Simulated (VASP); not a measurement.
# YSi2 (P6/mmm) in VASP: a series of runs

Runs on YSi2. Level: PBEsol. Tasks: single point.

Program: VASP 6.6.1. These are calculated values, not measurements. Logs are shortened: lines on timing, memory, paths and dates and some standing lists are left out, and cuts for length are marked.

**1. The cell of the first run**

Symmetry: P6/mmm, No. 191, hexagonal system. The conventional cell has a = 3.850 Å, b = 3.850 Å, c = 4.209 Å, α = 90.00°, β = 90.00°, γ = 120.00°. Within 4.0 Å of Y (site symmetry 6/mmm) lie 12 Si at 3.06 Å and 6 Y at 3.85 Å. Si (site symmetry -6m2) has 3 Si at 2.22 Å within 2.9 Å.

**2. Single point, PBEsol**

The input, INCAR:

```
SYSTEM = YSi2
PREC = Accurate ; ENCUT = 500
EDIFF = 1E-6 ; ISMEAR = -1
SIGMA = 0.1 ; LREAL = .FALSE.
LASPH = .TRUE. ; NELM = 120
ALGO = Normal ; ISIF = 2
LWAVE = .FALSE. ; LCHARG = .FALSE.
GGA = PS ; NBANDS = 16
GGA_COMPAT = .FALSE.
```

The input, KPOINTS:

```
regular mesh
0
G
  10 10 8
  0 0 0
```

The input, POSCAR:

```
YSi2
1.0
    3.8500000000      0.0000000000      0.0000000000
   -1.9250000000      3.3342000000      0.0000000000
    0.0000000000      0.0000000000      4.2090000000
Y Si
1 2
Direct
    0.0000000000      0.0000000000      0.0000000000
    0.3333333333      0.6666666667      0.5000000000
    0.6666666667      0.3333333333      0.5000000000
```

Potentials or basis: VASP PAW PBE potentials, release 64 (Y_sv, Si).

Started as:

```console
cat potpaw_PBE.64/Y_sv/POTCAR potpaw_PBE.64/Si/POTCAR > POTCAR
mpirun -np 1 vasp_std > vasp.out
```

OUTCAR:

```text
SYSTEM = YSi2
   PREC = Accurate
   ENCUT = 500
   EDIFF = 1E-6
   ISMEAR = -1
   LREAL = .FALSE.
   LASPH = .TRUE.
   NELM = 120
   ISIF = 2
   GGA = PS

 ion  position               nearest neighbor table
   1  0.000  0.000  0.000-   2 3.06   3 3.06   2 3.06   3 3.06   3 3.06   3 3.06   2 3.06   2 3.06
                             3 3.06   3 3.06   2 3.06   2 3.06
   2  0.333  0.667  0.500-   3 2.22   3 2.22   3 2.22   1 3.06   1 3.06   1 3.06   1 3.06   1 3.06
                             1 3.06
   3  0.667  0.333  0.500-   2 2.22   2 2.22   2 2.22   1 3.06   1 3.06   1 3.06   1 3.06   1 3.06
                             1 3.06

  LATTYP: Found a hexagonal cell.
 ALAT       =     3.8500000000
 C/A-ratio  =     1.0932467532

  Lattice vectors:

 A1 = (   3.8500000000,   0.0000000000,   0.0000000000)
 A2 = (  -1.9250000000,   3.3342000000,   0.0000000000)
 A3 = (   0.0000000000,   0.0000000000,   4.2090000000)

Analysis of symmetry for initial positions (statically):
=====================================================================
 Subroutine PRICEL returns:
 Original cell was already a primitive cell.

 Routine SETGRP: Setting up the symmetry group for a
 hexagonal supercell.

 Subroutine GETGRP returns: Found 24 space group operations
 (whereof 24 operations were pure point group operations)
 out of a pool of 24 trial point group operations.

The static configuration has the point symmetry D_6h.

Analysis of symmetry for dynamics (positions and initial velocities):
=====================================================================
 Subroutine PRICEL returns:
 Original cell was already a primitive cell.

 Routine SETGRP: Setting up the symmetry group for a
 hexagonal supercell.

 Subroutine GETGRP returns: Found 24 space group operations
 (whereof 24 operations were pure point group operations)
 out of a pool of 24 trial point group operations.

The dynamic configuration has the point symmetry D_6h.

 Subroutine INISYM returns: Found 24 space group operations
 (whereof 24 operations are pure point group operations),
 and found     1 'primitive' translations

----------------------------------------------------------------------------------------

                                     Primitive cell

  volume of cell :      54.0295

  direct lattice vectors                    reciprocal lattice vectors
     3.850000000  0.000000000  0.000000000     0.259740260  0.149961010  0.000000000
    -1.925000000  3.334200000  0.000000000     0.000000000  0.299922020  0.000000000
     0.000000000  0.000000000  4.209000000     0.000000000  0.000000000  0.237586125

  length of vectors
     3.850000000  3.850001901  4.209000000     0.299922168  0.299922020  0.237586125

  position of ions in fractional coordinates (direct lattice)
     0.000000000  0.000000000  0.000000000
     0.333333333  0.666666667  0.500000000
     0.666666667  0.333333333  0.500000000

  ion indices of the primitive-cell ions
   primitive index   ion index
                 1           1
                 2           2
                 3           3

----------------------------------------------------------------------------------------

 KPOINTS: regular mesh

Automatic generation of k-mesh.
 Grid dimensions read from file:
 generate k-points for:   10   10    8

 Generating k-lattice:

  Cartesian coordinates                     Fractional coordinates (reciprocal lattice)
     0.025974026  0.014996101  0.000000000     0.100000000  0.000000000  0.000000000
     0.000000000  0.029992202  0.000000000     0.000000000  0.100000000  0.000000000
     0.000000000  0.000000000  0.029698266     0.000000000  0.000000000  0.125000000

  Length of vectors
     0.029992217  0.029992202  0.029698266

  Shift w.r.t. Gamma in fractional coordinates (k-lattice)
     0.000000000  0.000000000  0.000000000

 Subroutine IBZKPT returns following result:
 ===========================================

 Found     70 irreducible k-points:

 Following reciprocal coordinates:
            Coordinates               Weight
  0.000000  0.000000  0.000000      1.000000
  0.100000  0.000000  0.000000      6.000000
  0.200000  0.000000  0.000000      6.000000
  0.300000  0.000000  0.000000      6.000000
  0.400000  0.000000  0.000000      6.000000
  0.500000  0.000000  0.000000      3.000000
[... 16 lines left out ...]
  0.300000  0.100000  0.125000     24.000000
  0.400000  0.100000  0.125000     24.000000
 [... further k-points ...]
   k-points           NKPTS =     70   k-points in BZ     NKDIM =     70   number of bands    NBANDS=     16
   number of dos      NEDOS =    301   number of ions     NIONS =      3
   total plane-waves  NPLWV =  25088
   dimension x,y,z NGX =    28 NGY =   28 NGZ =   32
   dimension x,y,z NGXF=    56 NGYF=   56 NGZF=   64
   ions per type =               1   2
   NGX,Y,Z   is equivalent  to a cutoff of  12.09, 12.09, 12.64 a.u.
   NGXF,Y,Z  is equivalent  to a cutoff of  24.18, 24.18, 25.28 a.u.
 SYSTEM =  YSi2
   PREC   = accura    normal or accurate (medium, high low for compatibility)
   ISTART =      0    job   : 0-new  1-cont  2-samecut
   ICHARG =      2    charge: 1-file 2-atom 10-const
   ISPIN  =      1    spin polarized calculation?
   LNONCOLLINEAR =      F non collinear calculations
   LSORBIT =      F    spin-orbit coupling
   LASPH  =      T    aspherical Exc in radial PAW
   ENCUT  =  500.0 eV  36.75 Ry    6.06 a.u.   7.02  7.02  7.67*2*pi/ulx,y,z
   NELM   =    120;   NELMIN=  2; NELMDL= -5     # of ELM steps
   EDIFF  = 0.1E-05   stopping-criterion for ELM
   LREAL  =      F    real-space projection
   EDIFFG = 0.1E-04   stopping-criterion for IOM
   NSW    =      0    number of steps for IOM
   IBRION =     -1    ionic relax: 0-MD 1-quasi-New 2-CG
   NFREE  =      0    steps in history (QN), initial steepest desc. (CG)
   ISIF   =      2    stress and relaxation
   ISYM   =      2    0-nonsym 1-usesym 2-fastsym
   POTIM  = 0.5000    time-step for ionic-motion
   TEBEG  =    0.0;   TEEND  =   0.0 temperature during run
   PSTRESS=    0.0 pullay stress
   NELECT =      19.0000    total number of electrons
   NUPDOWN=      -1.0000    fix difference up-down
   EMIN   =  10.00;   EMAX   =-10.00  energy-range for DOS
   EFERMI =   0.00;   METHOD = LEGACY
   ISMEAR =    -1;   SIGMA  =   0.10  broadening in eV -4-tet -1-fermi 0-gaus
   EFERMI_NEDOS =   21; number of points for ismear=-14 and -15
   IALGO  =     38    algorithm
   IMIX   =      4    mixing-type and parameters
     AMIX     =   0.40;   BMIX     =  1.00
     AMIX_MAG =   1.60;   BMIX_MAG =  1.00
  volume/ion in A,a.u.               =      18.01       121.54
  Fermi-wavevector in a.u.,A,eV,Ry     =   1.155533  2.183640 18.167260  1.335256
  Thomas-Fermi vector in A             =   2.292161
   LORBIT       =      0    0 simple, 1 ext, 2 COOP (PROOUT), +10 PAW based schemes
   GGA     = PS    functional components
   LHFCALC =     F    Hartree Fock is set to
   AEXX    =    0.0000 exact exchange contribution
   IVDW    =     0    specifies the selected vdW correction
   LEPSILON=     F    determine dielectric tensor
   LRPA    =     F    only Hartree local field effects (RPA)
 non-spin polarized calculation
  energy-cutoff  :      500.00
  volume of cell :       54.03
 maximum number of plane-waves:      1387
 NGX is ok and might be reduce to    28
   NGX = 13   NGY = 13   NGZ = 15

 number of electron      19.0000000 magnetization

 Free energy of the ion-electron system (eV)
  ---------------------------------------------------
  ext. energy  EPLUGINS =         0.00000000
  ---------------------------------------------------
  free energy    TOTEN  =       -19.92463339 eV

  energy without entropy =      -19.86959528  energy(sigma->0) =      -19.89711434

 E-fermi :   7.6373     XC(G=0): -10.8771

 val. band max:        7.6330653697   @ k =   0.2000   0.1000   0.1250
 cond. band min:       7.6566089179   @ k =   0.3000   0.1000   0.0000
 fundamental gap:      0.0235435482
 Fermi energy:         7.6373430208

 k-point     1 :       0.0000    0.0000    0.0000
  band No.  band energies     occupation
      1     -34.9336      2.00000
      2     -15.0546      2.00000
      3     -14.8931      2.00000
      4     -14.8931      2.00000
      5      -5.2268      2.00000
      6       4.3451      2.00000
[... 8 lines left out ...]
     15      10.8204      0.00000
     16      10.8204      0.00000

 k-point     2 :       0.1000    0.0000    0.0000
  band No.  band energies     occupation
      1     -34.9317      2.00000
      2     -15.0499      2.00000
      3     -14.9213      2.00000
      4     -14.8992      2.00000
      5      -5.0874      2.00000
      6       3.5667      2.00000
[... 8 lines left out ...]
     15      10.7740      0.00000
     16      11.1290      0.00000

 k-point     3 :       0.2000    0.0000    0.0000
  band No.  band energies     occupation
      1     -34.9268      2.00000
      2     -15.0375      2.00000
      3     -14.9937      2.00000
      4     -14.9151      2.00000
      5      -4.6794      2.00000
      6       2.1478      2.00000
[... 8 lines left out ...]
     15      10.7322      0.00000
     16      11.9900      0.00000

 k-point     4 :       0.3000    0.0000    0.0000
  band No.  band energies     occupation
      1     -34.9206      2.00000
      2     -15.0809      2.00000
      3     -15.0221      2.00000
      4     -14.9346      2.00000
      5      -4.0301      2.00000
      6       0.6915      2.00000
[... 8 lines left out ...]
     15      12.6046      0.00000
     16      12.9969      0.00000
[... 324 lines left out ...]
 k-point    22 :       0.2000    0.1000    0.1250
  band No.  band energies     occupation
      1     -34.9222      2.00000
      2     -15.0500      2.00000
      3     -15.0366      2.00000
      4     -14.9333      2.00000
      5      -4.2129      2.00000
      6       1.3618      2.00000
[... 8 lines left out ...]
     15      11.6212      0.00000
     16      12.3553      0.00000

 k-point    23 :       0.3000    0.1000    0.1250
  band No.  band energies     occupation
      1     -34.9166      2.00000
      2     -15.1133      2.00000
      3     -15.0295      2.00000
      4     -14.9560      2.00000
      5      -3.4982      2.00000
      6       0.0400      2.00000
[... 8 lines left out ...]
     15      12.0695      0.00000
     16      13.7035      0.00000

 k-point    24 :       0.4000    0.1000    0.1250
  band No.  band energies     occupation
      1     -34.9132      2.00000
      2     -15.1566      2.00000
      3     -15.0200      2.00000
      4     -14.9700      2.00000
      5      -2.6856      2.00000
      6      -1.0923      2.00000
[... 8 lines left out ...]
     15      12.1035      0.00000
     16      14.0184      0.00000

 [... further k-points ...]
[... 5 lines left out ...]
  --------------------------------------------------------------------------------------
  -------------------------------------------------------------------------------------
  Total        4.0453210      4.0453263     -1.8012405      0.0000000      0.0000000     -0.0000000
  in kB      119.9588433    119.9590013    -53.4134923      0.0000000      0.0000000     -0.0000000
  external PRESSURE =      62.1681175 kB  Pullay stress =       0.0000000 kB

 VOLUME and BASIS-vectors are now :
 -----------------------------------------------------------------------------
  energy-cutoff  :      500.00
  volume of cell :       54.03
      direct lattice vectors                 reciprocal lattice vectors
     3.850000000  0.000000000  0.000000000     0.259740260  0.149961010  0.000000000
    -1.925000000  3.334200000  0.000000000     0.000000000  0.299922020  0.000000000
     0.000000000  0.000000000  4.209000000     0.000000000  0.000000000  0.237586125

 POSITION                                       TOTAL-FORCE (eV/Angst)
 -----------------------------------------------------------------------------------
      0.00000      0.00000      0.00000        -0.000000     -0.000000      0.000000
     -0.00000      2.22280      2.10450         0.000000     -0.000000     -0.000000
      1.92500      1.11140      2.10450        -0.000000      0.000000      0.000000
 -----------------------------------------------------------------------------------
    total drift:                               -0.000000      0.000000      0.000000

  FREE ENERGIE OF THE ION-ELECTRON SYSTEM (eV)
  ---------------------------------------------------
  free  energy   TOTEN  =       -19.9246333941 eV

  energy  without entropy=      -19.8695952827  energy(sigma->0) =      -19.89711434
```

It took 77 s on 1 thread of Intel Xeon 8481C, shared host; peak memory 0.21 GiB.

What came out:

```yaml
Free_energy: -19.9246 eV
Pressure: 6.2 GPa
Band_gap_on_the_k_mesh: zero (an odd number of electrons rules out a gap without spin polarisation)
```

Stress tensor (GPa, compression positive):
```
12.00  0.00  0.00
 0.00 12.00  0.00
 0.00  0.00 -5.34
```

Caveat: the stress differs along the axes, from -5 to 12 GPa; the PAW data sets were made with another functional, which shifts forces and pressure a little; an odd number of electrons without spin polarisation forces a metal; a magnetic or distorted state may lie lower.

**3. Single point, PBEsol**

This run uses another cell than the first one, of 17.12 Å³/atom.

The input, INCAR:

```
PREC = Accurate ; ENCUT = 500
EDIFF = 1E-6 ; ISMEAR = -1
SIGMA = 0.1 ; LREAL = False
LASPH = True ; NELM = 120
ALGO = Normal ; ISIF = 2
LWAVE = False ; LCHARG = False
GGA = PS ; NBANDS = 16
GGA_COMPAT = False
```

The input, KPOINTS:

```
regular mesh
0
Gamma
  10 10 8
```

Edit POSCAR of step 2 so:

```diff
@@ -4,3 +4,3 @@
    -1.9250000000      3.3342000000      0.0000000000
-    0.0000000000      0.0000000000      4.2090000000
+    0.0000000000      0.0000000000      4.0020000000
 Y Si
```

Potentials or basis: VASP PAW PBE potentials, release 64 (Y_sv, Si).

Started as:

```console
cat potpaw_PBE.64/Y_sv/POTCAR potpaw_PBE.64/Si/POTCAR > POTCAR
mpirun -np 1 vasp_std > vasp.out
```

Wall time 49 s (1 thread of AMD EPYC (Zen 3), shared host); peak memory 0.18 GiB.

The run converged. Its results:

* Free energy: -19.9490 eV
* Pressure: 11.3 GPa
* Band gap on the k mesh: zero (an odd number of electrons rules out a gap without spin polarisation)

Stress tensor (GPa, compression positive):
```
15.60  0.00  0.00
 0.00 15.60  0.00
 0.00  0.00  2.71
```

Levels at points of the mesh, in eV from the Fermi level:
```
           k point  band 8  band 9  band 10  band 11  band 12  band 13
(0.00, 0.00, 0.00)   -2.85   -1.99    -0.11     1.15     1.15     2.61
(0.50, 0.00, 0.00)   -3.18   -2.83     0.59     1.32     2.58     2.96
(0.00, 0.00, 0.50)   -2.67   -1.14    -1.14     0.54     0.54     1.10
(0.50, 0.00, 0.50)   -3.69   -3.34    -0.26     3.16     4.19     4.38
```

Caveat: the stress differs along the axes, from 3 to 16 GPa; the PAW data sets were made with another functional, which shifts forces and pressure a little; an odd number of electrons without spin polarisation forces a metal; a magnetic or distorted state may lie lower.

The gap in the log of VASP goes by the Fermi energy; the results here count the filled bands.